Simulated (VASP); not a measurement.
# CuI (Marshite) (F-43m) in VASP: single point with PBEsol

Aim: the single point of CuI (Marshite) with PBEsol.

Program: VASP 6.6.1. These are calculated values, not measurements. Logs are shortened: lines on timing, memory, paths and dates and some standing lists are left out, and cuts for length are marked.

## (1) The structure

Symmetry: F-43m, No. 216, cubic system. Conventional cell: a = 6.063 Å, b = 6.063 Å, c = 6.063 Å, α = 90.00°, β = 90.00°, γ = 90.00°. Around Cu (site symmetry -43m) lie 4 I at 2.63 Å. I (site symmetry -43m) has 4 Cu at 2.63 Å as nearest neighbours.

## (2) Single point, PBEsol

File INCAR:

```
ALGO = Normal
EDIFF = 1E-7
ENCUT = 520
GGA = PS
ISIF = 2
ISMEAR = 0
LASPH = True
LCHARG = False
LREAL = False
LUSENCCL = False
LWAVE = False
NBANDS = 16
NELM = 80
PREC = Accurate
SIGMA = 0.01
```

File KPOINTS:

```
k-points
0
Gamma
  6 6 6
```

File POSCAR:

```
CuI
1.0
    0.0000000000      3.0315000000      3.0315000000
    3.0315000000      0.0000000000      3.0315000000
    3.0315000000      3.0315000000      0.0000000000
Cu I
1 1
Direct
    0.2500000000      0.2500000000      0.2500000000
    0.0000000000      0.0000000000      0.0000000000
```

Potentials or basis: VASP PAW PBE potentials, release 64 (Cu, I).

Run with:

```sh
$ cat potpaw_PBE.64/Cu/POTCAR potpaw_PBE.64/I/POTCAR > POTCAR
$ mpirun -np 1 vasp_std > vasp.out
```

OUTCAR:

```text
EDIFF = 1E-7
   ENCUT = 520
   GGA = PS
   ISIF = 2
   ISMEAR = 0
   LASPH = True
   LREAL = False
   NELM = 80
   PREC = Accurate

 ion  position               nearest neighbor table
   1  0.250  0.250  0.250-   2 2.63   2 2.63   2 2.63   2 2.63
   2  0.000  0.000  0.000-   1 2.63   1 2.63   1 2.63   1 2.63

  LATTYP: Found a face centered cubic cell.
 ALAT       =     6.0630000000

  Lattice vectors:

 A1 = (   0.0000000000,   3.0315000000,   3.0315000000)
 A2 = (   3.0315000000,   0.0000000000,   3.0315000000)
 A3 = (   3.0315000000,   3.0315000000,   0.0000000000)

Analysis of symmetry for initial positions (statically):
=====================================================================
 Subroutine PRICEL returns:
 Original cell was already a primitive cell.

 Routine SETGRP: Setting up the symmetry group for a
 face centered cubic supercell.

 Subroutine GETGRP returns: Found 24 space group operations
 (whereof 24 operations were pure point group operations)
 out of a pool of 48 trial point group operations.

The static configuration has the point symmetry T_d .

Analysis of symmetry for dynamics (positions and initial velocities):
=====================================================================
 Subroutine PRICEL returns:
 Original cell was already a primitive cell.

 Routine SETGRP: Setting up the symmetry group for a
 face centered cubic supercell.

 Subroutine GETGRP returns: Found 24 space group operations
 (whereof 24 operations were pure point group operations)
 out of a pool of 48 trial point group operations.

The dynamic configuration has the point symmetry T_d .

 Subroutine INISYM returns: Found 24 space group operations
 (whereof 24 operations are pure point group operations),
 and found     1 'primitive' translations

----------------------------------------------------------------------------------------

                                     Primitive cell

  volume of cell :      55.7189

  direct lattice vectors                    reciprocal lattice vectors
     0.000000000  3.031500000  3.031500000    -0.164934851  0.164934851  0.164934851
     3.031500000  0.000000000  3.031500000     0.164934851 -0.164934851  0.164934851
     3.031500000  3.031500000  0.000000000     0.164934851  0.164934851 -0.164934851

  length of vectors
     4.287188414  4.287188414  4.287188414     0.285675541  0.285675541  0.285675541

  position of ions in fractional coordinates (direct lattice)
     0.250000000  0.250000000  0.250000000
     0.000000000  0.000000000  0.000000000

  ion indices of the primitive-cell ions
   primitive index   ion index
                 1           1
                 2           2

----------------------------------------------------------------------------------------

 KPOINTS: k-points

Automatic generation of k-mesh.
 Grid dimensions read from file:
 generate k-points for:    6    6    6

 Generating k-lattice:

  Cartesian coordinates                     Fractional coordinates (reciprocal lattice)
    -0.027489142  0.027489142  0.027489142     0.166666667  0.000000000  0.000000000
     0.027489142 -0.027489142  0.027489142     0.000000000  0.166666667  0.000000000
     0.027489142  0.027489142 -0.027489142     0.000000000  0.000000000  0.166666667

  Length of vectors
     0.047612590  0.047612590  0.047612590

  Shift w.r.t. Gamma in fractional coordinates (k-lattice)
     0.000000000  0.000000000  0.000000000

 Subroutine IBZKPT returns following result:
 ===========================================

 Found     16 irreducible k-points:

 Following reciprocal coordinates:
            Coordinates               Weight
  0.000000  0.000000  0.000000      1.000000
  0.166667  0.000000  0.000000      8.000000
  0.333333  0.000000  0.000000      8.000000
  0.500000  0.000000  0.000000      4.000000
  0.166667  0.166667  0.000000      6.000000
  0.333333  0.166667  0.000000     24.000000
[... 8 lines left out ...]
 -0.333333  0.333333  0.166667     24.000000
 -0.333333  0.500000  0.166667     12.000000
   k-points           NKPTS =     16   k-points in BZ     NKDIM =     16   number of bands    NBANDS=     16
   number of dos      NEDOS =    301   number of ions     NIONS =      2
   total plane-waves  NPLWV =  32768
   dimension x,y,z NGX =    32 NGY =   32 NGZ =   32
   dimension x,y,z NGXF=    64 NGYF=   64 NGZF=   64
   ions per type =               1   1
   NGX,Y,Z   is equivalent  to a cutoff of  12.41, 12.41, 12.41 a.u.
   NGXF,Y,Z  is equivalent  to a cutoff of  24.82, 24.82, 24.82 a.u.
 SYSTEM =  unknown system
   PREC   = accura    normal or accurate (medium, high low for compatibility)
   ISTART =      0    job   : 0-new  1-cont  2-samecut
   ICHARG =      2    charge: 1-file 2-atom 10-const
   ISPIN  =      1    spin polarized calculation?
   LNONCOLLINEAR =      F non collinear calculations
   LSORBIT =      F    spin-orbit coupling
   LASPH  =      T    aspherical Exc in radial PAW
   ENCUT  =  520.0 eV  38.22 Ry    6.18 a.u.   7.97  7.97  7.97*2*pi/ulx,y,z
   NELM   =     80;   NELMIN=  2; NELMDL= -5     # of ELM steps
   EDIFF  = 0.1E-06   stopping-criterion for ELM
   LREAL  =      F    real-space projection
   EDIFFG = 0.1E-05   stopping-criterion for IOM
   NSW    =      0    number of steps for IOM
   IBRION =     -1    ionic relax: 0-MD 1-quasi-New 2-CG
   NFREE  =      0    steps in history (QN), initial steepest desc. (CG)
   ISIF   =      2    stress and relaxation
   ISYM   =      2    0-nonsym 1-usesym 2-fastsym
   POTIM  = 0.5000    time-step for ionic-motion
   TEBEG  =    0.0;   TEEND  =   0.0 temperature during run
   PSTRESS=    0.0 pullay stress
   NELECT =      18.0000    total number of electrons
   NUPDOWN=      -1.0000    fix difference up-down
   EMIN   =  10.00;   EMAX   =-10.00  energy-range for DOS
   EFERMI =   0.00;   METHOD = LEGACY
   ISMEAR =     0;   SIGMA  =   0.01  broadening in eV -4-tet -1-fermi 0-gaus
   EFERMI_NEDOS =   21; number of points for ismear=-14 and -15
   IALGO  =     38    algorithm
   IMIX   =      4    mixing-type and parameters
     AMIX     =   0.40;   BMIX     =  1.00
     AMIX_MAG =   1.60;   BMIX_MAG =  1.00
  volume/ion in A,a.u.               =      27.86       188.00
  Fermi-wavevector in a.u.,A,eV,Ry     =   1.123306  2.122741 17.168055  1.261816
  Thomas-Fermi vector in A             =   2.259971
   LORBIT       =      0    0 simple, 1 ext, 2 COOP (PROOUT), +10 PAW based schemes
   GGA     = PS    functional components
   LHFCALC =     F    Hartree Fock is set to
   AEXX    =    0.0000 exact exchange contribution
   IVDW    =     0    specifies the selected vdW correction
   LEPSILON=     F    determine dielectric tensor
   LRPA    =     F    only Hartree local field effects (RPA)
 non-spin polarized calculation
 Gauss-broadening in eV      SIGMA  =   0.01
  energy-cutoff  :      520.00
  volume of cell :       55.72
 maximum number of plane-waves:      1524
   NGX = 15   NGY = 15   NGZ = 15

 number of electron      18.0000014 magnetization

 Free energy of the ion-electron system (eV)
  ---------------------------------------------------
  ext. energy  EPLUGINS =         0.00000000
  ---------------------------------------------------
  free energy    TOTEN  =        -6.29197848 eV

  energy without entropy =       -6.29197848  energy(sigma->0) =       -6.29197848

 E-fermi :   4.3817     XC(G=0):  -9.1383

 val. band max:        4.2851181609   @ k =   0.0000   0.0000   0.0000
 cond. band min:       5.3124474344   @ k =   0.0000   0.0000   0.0000
 fundamental gap:      1.0273292735
 Fermi energy:         4.3816720213

 k-point     1 :       0.0000    0.0000    0.0000
  band No.  band energies     occupation
      1      -9.7433      2.00000
      2       0.6401      2.00000
      3       0.6401      2.00000
      4       0.6401      2.00000
      5       2.4116      2.00000
      6       2.4116      2.00000
[... 8 lines left out ...]
     15      13.8579      0.00000
     16      13.8579      0.00000

 k-point     2 :       0.1667    0.0000    0.0000
  band No.  band energies     occupation
      1      -9.6174      2.00000
      2       0.1282      2.00000
      3       0.6497      2.00000
      4       0.6497      2.00000
      5       2.4025      2.00000
      6       2.4025      2.00000
[... 8 lines left out ...]
     15      12.9816      0.00000
     16      13.2962      0.00000

 k-point     3 :       0.3333    0.0000    0.0000
  band No.  band energies     occupation
      1      -9.3411      2.00000
      2      -0.8541      2.00000
      3       0.6618      2.00000
      4       0.6618      2.00000
      5       2.4131      2.00000
      6       2.4131      2.00000
[... 8 lines left out ...]
     15      13.4649      0.00000
     16      13.4649      0.00000

 k-point     4 :       0.5000    0.0000    0.0000
  band No.  band energies     occupation
      1      -9.1876      2.00000
      2      -1.3255      2.00000
      3       0.6638      2.00000
      4       0.6638      2.00000
      5       2.4393      2.00000
      6       2.4393      2.00000
[... 8 lines left out ...]
     15      15.1323      0.00000
     16      15.1323      0.00000

 k-point     5 :       0.1667    0.1667    0.0000
  band No.  band energies     occupation
      1      -9.5754      2.00000
      2       0.0770      2.00000
      3       0.6119      2.00000
      4       0.6119      2.00000
      5       2.3579      2.00000
      6       2.4334      2.00000
[... 8 lines left out ...]
     15      14.1339      0.00000
     16      14.2174      0.00000

 k-point     6 :       0.3333    0.1667    0.0000
  band No.  band energies     occupation
      1      -9.3469      2.00000
      2      -0.6050      2.00000
      3       0.5301      2.00000
      4       0.6045      2.00000
      5       2.3414      2.00000
      6       2.4496      2.00000
[... 8 lines left out ...]
     15      14.3897      0.00000
     16      14.6856      0.00000

 k-point     7 :       0.5000    0.1667    0.0000
  band No.  band energies     occupation
      1      -9.1438      2.00000
      2      -1.1289      2.00000
      3       0.3315      2.00000
      4       0.6326      2.00000
      5       2.3746      2.00000
      6       2.4451      2.00000
[... 8 lines left out ...]
     15      14.8783      0.00000
     16      15.1822      0.00000

 k-point     8 :      -0.3333    0.1667    0.0000
  band No.  band energies     occupation
      1      -9.1954      2.00000
      2      -0.9758      2.00000
      3       0.2661      2.00000
      4       0.6758      2.00000
      5       2.3876      2.00000
      6       2.4152      2.00000
[... 8 lines left out ...]
     15      14.0373      0.00000
     16      15.2871      0.00000

 k-point     9 :      -0.1667    0.1667    0.0000
  band No.  band energies     occupation
      1      -9.4393      2.00000
      2      -0.3594      2.00000
      3       0.4637      2.00000
      4       0.6854      2.00000
      5       2.3673      2.00000
      6       2.4302      2.00000
[... 8 lines left out ...]
     15      13.6742      0.00000
     16      14.7853      0.00000

 k-point    10 :       0.3333    0.3333    0.0000
  band No.  band energies     occupation
      1      -9.2056      2.00000
      2      -0.8768      2.00000
      3       0.5579      2.00000
      4       0.5579      2.00000
      5       2.2869      2.00000
      6       2.4770      2.00000
[... 8 lines left out ...]
     15      14.9078      0.00000
     16      17.3358      0.00000

 k-point    11 :       0.5000    0.3333    0.0000
  band No.  band energies     occupation
      1      -9.0500      2.00000
      2      -1.0926      2.00000
      3       0.2262      2.00000
      4       0.5668      2.00000
      5       2.3230      2.00000
      6       2.4689      2.00000
[... 8 lines left out ...]
     15      15.4370      0.00000
     16      16.4586      0.00000

 k-point    12 :      -0.3333    0.3333    0.0000
  band No.  band energies     occupation
      1      -9.0457      2.00000
      2      -0.8583      2.00000
      3      -0.2859      2.00000
      4       0.6273      2.00000
      5       2.2912      2.00000
      6       2.4102      2.00000
[... 8 lines left out ...]
     15      13.5564      0.00000
     16      17.4594      0.00000

 k-point    13 :       0.5000    0.5000    0.0000
  band No.  band energies     occupation
      1      -8.9994      2.00000
      2      -1.3043      2.00000
      3       0.5322      2.00000
      4       0.5322      2.00000
      5       2.3808      2.00000
      6       2.4664      2.00000
[... 8 lines left out ...]
     15      15.5790      0.00000
     16      16.2759      0.00000

 k-point    14 :       0.5000    0.3333    0.1667
  band No.  band energies     occupation
      1      -9.1505      2.00000
      2      -0.8706      2.00000
      3       0.1542      2.00000
      4       0.5952      2.00000
      5       2.3488      2.00000
      6       2.4283      2.00000
[... 8 lines left out ...]
     15      15.1704      0.00000
     16      16.2976      0.00000

 k-point    15 :      -0.3333    0.3333    0.1667
  band No.  band energies     occupation
      1      -9.0457      2.00000
      2      -0.9200      2.00000
      3      -0.1442      2.00000
      4       0.5543      2.00000
      5       2.3179      2.00000
      6       2.4122      2.00000
[... 8 lines left out ...]
     15      15.3193      0.00000
     16      16.0483      0.00000

 k-point    16 :      -0.3333    0.5000    0.1667
  band No.  band energies     occupation
      1      -8.9966      2.00000
      2      -1.0161      2.00000
      3      -0.0018      2.00000
      4       0.4605      2.00000
      5       2.3633      2.00000
      6       2.3652      2.00000
[... 8 lines left out ...]
     15      15.7994      0.00000
     16      16.2404      0.00000

------------------------ aborting loop because EDIFF is reached ----------------------------------------

  FORCE on cell =-STRESS in cart. coord.  units (eV):
  Direction    XX          YY          ZZ          XY          YZ          ZX
  --------------------------------------------------------------------------------------
  -------------------------------------------------------------------------------------
  Total       -0.8657345     -0.8657345     -0.8657345      0.0000000      0.0000000     -0.0000000
  in kB      -24.8938806    -24.8938806    -24.8938806      0.0000000      0.0000000     -0.0000000
  external PRESSURE =     -24.8938806 kB  Pullay stress =       0.0000000 kB

 VOLUME and BASIS-vectors are now :
 -----------------------------------------------------------------------------
  energy-cutoff  :      520.00
  volume of cell :       55.72
      direct lattice vectors                 reciprocal lattice vectors
     0.000000000  3.031500000  3.031500000    -0.164934851  0.164934851  0.164934851
     3.031500000  0.000000000  3.031500000     0.164934851 -0.164934851  0.164934851
     3.031500000  3.031500000  0.000000000     0.164934851  0.164934851 -0.164934851

 POSITION                                       TOTAL-FORCE (eV/Angst)
 -----------------------------------------------------------------------------------
      1.51575      1.51575      1.51575         0.000000      0.000000      0.000000
      0.00000      0.00000      0.00000        -0.000000     -0.000000     -0.000000
 -----------------------------------------------------------------------------------
    total drift:                                0.000000      0.000000      0.000000

  FREE ENERGIE OF THE ION-ELECTRON SYSTEM (eV)
  ---------------------------------------------------
  free  energy   TOTEN  =        -6.2919784823 eV

  energy  without entropy=       -6.2919784823  energy(sigma->0) =       -6.29197848
```

Run time: 35 s. Hardware: 1 × NVIDIA H100 80GB with 1 thread of AMD EPYC 7R13 (Zen 3), shared host; peak memory 1.2 GiB.

What came out:

| Property | Result |
| --- | --- |
| Free energy | -6.2920 eV |
| Pressure | -2.5 GPa |
| Band gap on the k mesh | 1.03 eV, direct |

Levels at points of the mesh, in eV from the valence-band top:
| k point | band 6 | band 7 | band 8 | band 9 | band 10 | band 11 | band 12 | band 13 |
| --- | --- | --- | --- | --- | --- | --- | --- | --- |
| (0.00, 0.00, 0.00) | -1.87 | 0.00 | 0.00 | 0.00 | 1.03 | 4.83 | 4.83 | 4.83 |
| (0.50, 0.00, 0.00) | -1.85 | -1.80 | -0.72 | -0.72 | 2.08 | 5.36 | 5.36 | 7.25 |
| (0.50, 0.50, 0.00) | -1.82 | -1.79 | -1.52 | -1.52 | 2.60 | 2.85 | 9.07 | 9.71 |

Caveat: the PAW data sets were made with another functional, which shifts forces and pressure a little; spin-orbit coupling is left out, which moves the levels of the heavy elements.
